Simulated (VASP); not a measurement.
# GaNi (P4/mmm) in VASP: single point with r2SCAN

Aim: the single point of GaNi with r2SCAN.

All numbers are computed with VASP 6.6.1; they aren't measurements. Logs are shortened: lines on timing, memory, paths and dates and some standing lists are left out, and cuts for length are marked.

## (1) The cell of the first run

It takes space group P4/mmm (No. 123, tetragonal). Conventional cell: a = 2.742 Å, b = 2.742 Å, c = 3.030 Å, α = 90.00°, β = 90.00°, γ = 90.00°. Within 3.2 Å of Ga (site symmetry 4/mmm) lie 8 Ni at 2.46 Å and 6 Ga at 2.74 to 3.03 Å. Within 3.2 Å of Ni (site symmetry 4/mmm) lie 8 Ga at 2.46 Å and 6 Ni at 2.74 to 3.03 Å.

## (2) Single point, r2SCAN (strain -0.050 along x and y, +0.050 along z)

Contents of POSCAR:

```
GaNi
1.0
    2.7417000000      0.0000000000      0.0000000000
    0.0000000000      2.7417000000      0.0000000000
    0.0000000000      0.0000000000      3.0303000000
Ga Ni
1 1
Direct
    0.0000000000      0.0000000000      0.0000000000
    0.5000000000      0.5000000000      0.5000000000
```

Contents of INCAR.step1:

```
ALGO = Normal
EDIFF = 1E-4
ENCUT = 520
GGA = PE
ISMEAR = 0
LASPH = True
LCHARG = False
LREAL = False
LWAVE = True
NBANDS = 18
NELM = 80
PREC = Accurate
SIGMA = 0.15
```

Contents of INCAR.step2:

```
ALGO = Normal
EDIFF = 1E-6
ENCUT = 520
ISIF = 2
ISMEAR = 0
ISTART = 1
LASPH = True
LCHARG = True
LELF = True
LMIXTAU = True
LREAL = False
LVHAR = True
LWAVE = False
METAGGA = R2SCAN
NBANDS = 18
NELM = 80
PREC = Accurate
SIGMA = 0.15
```

Contents of KPOINTS:

```
k-points
0
Gamma
  16 16 16
```

Potentials or basis: VASP PAW PBE potentials, release 64 (Ga_d, Ni).

Run with:

```bash
$ cat potpaw_PBE.64/Ga_d/POTCAR potpaw_PBE.64/Ni/POTCAR > POTCAR
$ cp INCAR.step1 INCAR
$ mpirun -np 1 vasp_std > vasp.out
$ cp INCAR.step2 INCAR
$ mpirun -np 1 vasp_std > vasp.out
```

OUTCAR:

```text
EDIFF = 1E-6
   ENCUT = 520
   ISIF = 2
   ISMEAR = 0
   ISTART = 1
   LASPH = True
   LREAL = False
   METAGGA = R2SCAN
   NELM = 80
   PREC = Accurate

 ion  position               nearest neighbor table
   1  0.000  0.000  0.000-   2 2.46   2 2.46   2 2.46   2 2.46   2 2.46   2 2.46   2 2.46   2 2.46

   2  0.500  0.500  0.500-   1 2.46   1 2.46   1 2.46   1 2.46   1 2.46   1 2.46   1 2.46   1 2.46

  LATTYP: Found a simple tetragonal cell.
 ALAT       =     2.7417000000
 C/A-ratio  =     1.1052631579

  Lattice vectors:

 A1 = (   2.7417000000,   0.0000000000,   0.0000000000)
 A2 = (   0.0000000000,   2.7417000000,   0.0000000000)
 A3 = (   0.0000000000,   0.0000000000,   3.0303000000)

Analysis of symmetry for initial positions (statically):
=====================================================================
 Subroutine PRICEL returns:
 Original cell was already a primitive cell.

 Routine SETGRP: Setting up the symmetry group for a
 simple tetragonal supercell.

 Subroutine GETGRP returns: Found 16 space group operations
 (whereof 16 operations were pure point group operations)
 out of a pool of 16 trial point group operations.

The static configuration has the point symmetry D_4h.

Analysis of symmetry for dynamics (positions and initial velocities):
=====================================================================
 Subroutine PRICEL returns:
 Original cell was already a primitive cell.

 Routine SETGRP: Setting up the symmetry group for a
 simple tetragonal supercell.

 Subroutine GETGRP returns: Found 16 space group operations
 (whereof 16 operations were pure point group operations)
 out of a pool of 16 trial point group operations.

The dynamic configuration has the point symmetry D_4h.

 Subroutine INISYM returns: Found 16 space group operations
 (whereof 16 operations are pure point group operations),
 and found     1 'primitive' translations

----------------------------------------------------------------------------------------

                                     Primitive cell

  volume of cell :      22.7785

  direct lattice vectors                    reciprocal lattice vectors
     2.741700000  0.000000000  0.000000000     0.364737207  0.000000000  0.000000000
     0.000000000  2.741700000  0.000000000     0.000000000  0.364737207  0.000000000
     0.000000000  0.000000000  3.030300000     0.000000000  0.000000000  0.330000330

  length of vectors
     2.741700000  2.741700000  3.030300000     0.364737207  0.364737207  0.330000330

  position of ions in fractional coordinates (direct lattice)
     0.000000000  0.000000000  0.000000000
     0.500000000  0.500000000  0.500000000

  ion indices of the primitive-cell ions
   primitive index   ion index
                 1           1
                 2           2

----------------------------------------------------------------------------------------

 KPOINTS: k-points

Automatic generation of k-mesh.
 Grid dimensions read from file:
 generate k-points for:   16   16   16

 Generating k-lattice:

  Cartesian coordinates                     Fractional coordinates (reciprocal lattice)
     0.022796075  0.000000000  0.000000000     0.062500000  0.000000000  0.000000000
     0.000000000  0.022796075  0.000000000     0.000000000  0.062500000  0.000000000
     0.000000000  0.000000000  0.020625021     0.000000000  0.000000000  0.062500000

  Length of vectors
     0.022796075  0.022796075  0.020625021

  Shift w.r.t. Gamma in fractional coordinates (k-lattice)
     0.000000000  0.000000000  0.000000000

 Subroutine IBZKPT returns following result:
 ===========================================

 Found    405 irreducible k-points:

 Following reciprocal coordinates:
            Coordinates               Weight
  0.000000  0.000000  0.000000      1.000000
  0.062500  0.000000  0.000000      4.000000
  0.125000  0.000000  0.000000      4.000000
  0.187500  0.000000  0.000000      4.000000
  0.250000  0.000000  0.000000      4.000000
  0.312500  0.000000  0.000000      4.000000
[... 16 lines left out ...]
  0.437500  0.125000  0.000000      8.000000
  0.500000  0.125000  0.000000      4.000000
 [... further k-points ...]
   k-points           NKPTS =    405   k-points in BZ     NKDIM =    405   number of bands    NBANDS=     18
   number of dos      NEDOS =    301   number of ions     NIONS =      2
   total plane-waves  NPLWV =   9600
   dimension x,y,z NGX =    20 NGY =   20 NGZ =   24
   dimension x,y,z NGXF=    40 NGYF=   40 NGZF=   48
   ions per type =               1   1
   NGX,Y,Z   is equivalent  to a cutoff of  12.13, 12.13, 13.17 a.u.
   NGXF,Y,Z  is equivalent  to a cutoff of  24.25, 24.25, 26.33 a.u.
 SYSTEM =  unknown system
   PREC   = accura    normal or accurate (medium, high low for compatibility)
   ISTART =      1    job   : 0-new  1-cont  2-samecut
   ICHARG =      0    charge: 1-file 2-atom 10-const
   ISPIN  =      1    spin polarized calculation?
   LNONCOLLINEAR =      F non collinear calculations
   LSORBIT =      F    spin-orbit coupling
   LASPH  =      T    aspherical Exc in radial PAW
   ENCUT  =  520.0 eV  38.22 Ry    6.18 a.u.   5.10  5.10  5.63*2*pi/ulx,y,z
   NELM   =     80;   NELMIN=  2; NELMDL=  0     # of ELM steps
   EDIFF  = 0.1E-05   stopping-criterion for ELM
   LREAL  =      F    real-space projection
   EDIFFG = 0.1E-04   stopping-criterion for IOM
   NSW    =      0    number of steps for IOM
   IBRION =     -1    ionic relax: 0-MD 1-quasi-New 2-CG
   NFREE  =      0    steps in history (QN), initial steepest desc. (CG)
   ISIF   =      2    stress and relaxation
   ISYM   =      2    0-nonsym 1-usesym 2-fastsym
   POTIM  = 0.5000    time-step for ionic-motion
   TEBEG  =    0.0;   TEEND  =   0.0 temperature during run
   PSTRESS=    0.0 pullay stress
   NELECT =      23.0000    total number of electrons
   NUPDOWN=      -1.0000    fix difference up-down
   EMIN   =  10.00;   EMAX   =-10.00  energy-range for DOS
   EFERMI =   0.00;   METHOD = LEGACY
   ISMEAR =     0;   SIGMA  =   0.15  broadening in eV -4-tet -1-fermi 0-gaus
   EFERMI_NEDOS =   21; number of points for ismear=-14 and -15
   IALGO  =     38    algorithm
   IMIX   =      4    mixing-type and parameters
     AMIX     =   0.40;   BMIX     =  1.00
     AMIX_MAG =   1.60;   BMIX_MAG =  1.00
  volume/ion in A,a.u.               =      11.39        76.86
  Fermi-wavevector in a.u.,A,eV,Ry     =   1.642387  3.103662 36.700851  2.697436
  Thomas-Fermi vector in A             =   2.732698
   LORBIT       =      0    0 simple, 1 ext, 2 COOP (PROOUT), +10 PAW based schemes
   METAGGA = R2SCAN    functional components
   LHFCALC =     F    Hartree Fock is set to
   AEXX    =    0.0000 exact exchange contribution
   IVDW    =     0    specifies the selected vdW correction
   LEPSILON=     F    determine dielectric tensor
   LRPA    =     F    only Hartree local field effects (RPA)
 non-spin polarized calculation
 Gauss-broadening in eV      SIGMA  =   0.15
  energy-cutoff  :      520.00
  volume of cell :       22.78
 maximum number of plane-waves:       632
   NGX = 11   NGY = 11   NGZ = 11

 number of electron      23.0000039 magnetization

 Free energy of the ion-electron system (eV)
  ---------------------------------------------------
  ext. energy  EPLUGINS =         0.00000000
  ---------------------------------------------------
  free energy    TOTEN  =       -24.10023059 eV

  energy without entropy =      -24.09091497  energy(sigma->0) =      -24.09557278

 E-fermi :  10.0594     XC(G=0): -14.7918

 val. band max:       10.0539475601   @ k =   0.3750   0.3125   0.0625
 cond. band min:      10.0635530276   @ k =   0.3750   0.2500   0.4375
 fundamental gap:      0.0096054675
 Fermi energy:        10.0593521019

 k-point     1 :       0.0000    0.0000    0.0000
  band No.  band energies     occupation
      1      -5.9510      2.00000
      2      -5.8547      2.00000
      3      -5.4862      2.00000
      4      -5.4862      2.00000
      5      -5.4343      2.00000
      6      -3.2032      2.00000
[... 10 lines left out ...]
     17      24.5513      0.00000
     18      32.9839      0.00000

 k-point     2 :       0.0625    0.0000    0.0000
  band No.  band energies     occupation
      1      -5.9403      2.00000
      2      -5.8472      2.00000
      3      -5.4929      2.00000
      4      -5.4849      2.00000
      5      -5.4401      2.00000
      6      -3.1188      2.00000
[... 10 lines left out ...]
     17      25.1031      0.00000
     18      32.5611      0.00000

 k-point     3 :       0.1250    0.0000    0.0000
  band No.  band energies     occupation
      1      -5.9144      2.00000
      2      -5.8222      2.00000
      3      -5.5119      2.00000
      4      -5.4813      2.00000
      5      -5.4566      2.00000
      6      -2.8648      2.00000
[... 10 lines left out ...]
     17      26.8485      0.00000
     18      31.0828      0.00000

 k-point     4 :       0.1875    0.0000    0.0000
  band No.  band energies     occupation
      1      -5.8868      2.00000
      2      -5.7760      2.00000
      3      -5.5403      2.00000
      4      -5.4811      2.00000
      5      -5.4759      2.00000
      6      -2.4394      2.00000
[... 375 lines left out ...]
      4      -5.5829      2.00000
      5      -5.4894      2.00000
      6       0.1549      2.00000
[... 10 lines left out ...]
     17      23.9630      0.00000
     18      25.7396      0.00000

 k-point    23 :       0.4375    0.1250    0.0000
  band No.  band energies     occupation
      1      -5.7647      2.00000
      2      -5.6541      2.00000
      3      -5.6318      2.00000
      4      -5.5468      2.00000
      5      -5.4866      2.00000
      6       1.1880      2.00000
[... 10 lines left out ...]
     17      22.4105      0.00000
     18      24.7744      0.00000

 k-point    24 :       0.5000    0.1250    0.0000
  band No.  band energies     occupation
      1      -5.7616      2.00000
      2      -5.6607      2.00000
      3      -5.6385      2.00000
      4      -5.5342      2.00000
      5      -5.4856      2.00000
      6       2.0487      2.00000
[... 10 lines left out ...]
     17      21.8726      0.00000
     18      24.3732      0.00000

 [... further k-points ...]

------------------------ aborting loop because EDIFF is reached ----------------------------------------

  FORCE on cell =-STRESS in cart. coord.  units (eV):
  Direction    XX          YY          ZZ          XY          YZ          ZX
  --------------------------------------------------------------------------------------
  -------------------------------------------------------------------------------------
  Total        1.4909896      1.4909896      1.0647754      0.0000000     -0.0000000      0.0000000
  in kB      104.8720412    104.8720412     74.8933265      0.0000000     -0.0000000      0.0000000
  external PRESSURE =      94.8791363 kB  Pullay stress =       0.0000000 kB

 VOLUME and BASIS-vectors are now :
 -----------------------------------------------------------------------------
  energy-cutoff  :      520.00
  volume of cell :       22.78
      direct lattice vectors                 reciprocal lattice vectors
     2.741700000  0.000000000  0.000000000     0.364737207  0.000000000  0.000000000
     0.000000000  2.741700000  0.000000000     0.000000000  0.364737207  0.000000000
     0.000000000  0.000000000  3.030300000     0.000000000  0.000000000  0.330000330

 POSITION                                       TOTAL-FORCE (eV/Angst)
 -----------------------------------------------------------------------------------
      0.00000      0.00000      0.00000         0.000000      0.000000      0.000000
      1.37085      1.37085      1.51515         0.000000      0.000000      0.000000
 -----------------------------------------------------------------------------------
    total drift:                               -0.000000      0.000000      0.000000

  FREE ENERGIE OF THE ION-ELECTRON SYSTEM (eV)
  ---------------------------------------------------
  free  energy   TOTEN  =       -24.1002305899 eV

  energy  without entropy=      -24.0909149728  energy(sigma->0) =      -24.09557278
```

Run time: 3.2 min. Hardware: 1 thread of Intel Xeon 6975P-C (Granite Rapids), shared host; peak memory 0.27 GiB.

Results:

```
Free energy            : -24.1002 eV
Pressure               : 9.5 GPa
Band gap on the k mesh : zero (an odd number of electrons rules out a gap without spin polarisation)
```

Levels at points of the mesh, in eV from the Fermi level:
```
           k point  band 10  band 11  band 12  band 13  band 14  band 15
(0.00, 0.00, 0.00)    -1.60    -1.41     3.00     6.78     6.78     9.47
(0.50, 0.00, 0.00)    -2.29    -1.59    -0.42     9.70    10.95    11.14
(0.50, 0.50, 0.00)    -2.23    -2.23    -0.87     2.26     3.40    11.14
(0.00, 0.00, 0.50)    -2.28    -1.42    -1.25    11.66    11.66    12.64
(0.50, 0.00, 0.50)    -1.96    -1.83    -1.22     1.60     2.44    13.78
(0.50, 0.50, 0.50)    -0.85     1.39     3.71     3.71     3.75     4.03
```

Caveat: the cell differs from its parent crystal (strain -0.050 along x and y, +0.050 along z); the cell stands under pressure; the PAW data sets were made with another functional, which shifts forces and pressure a little. Spin polarisation is off, so any magnetic state and its effect on volume and gap are missing.
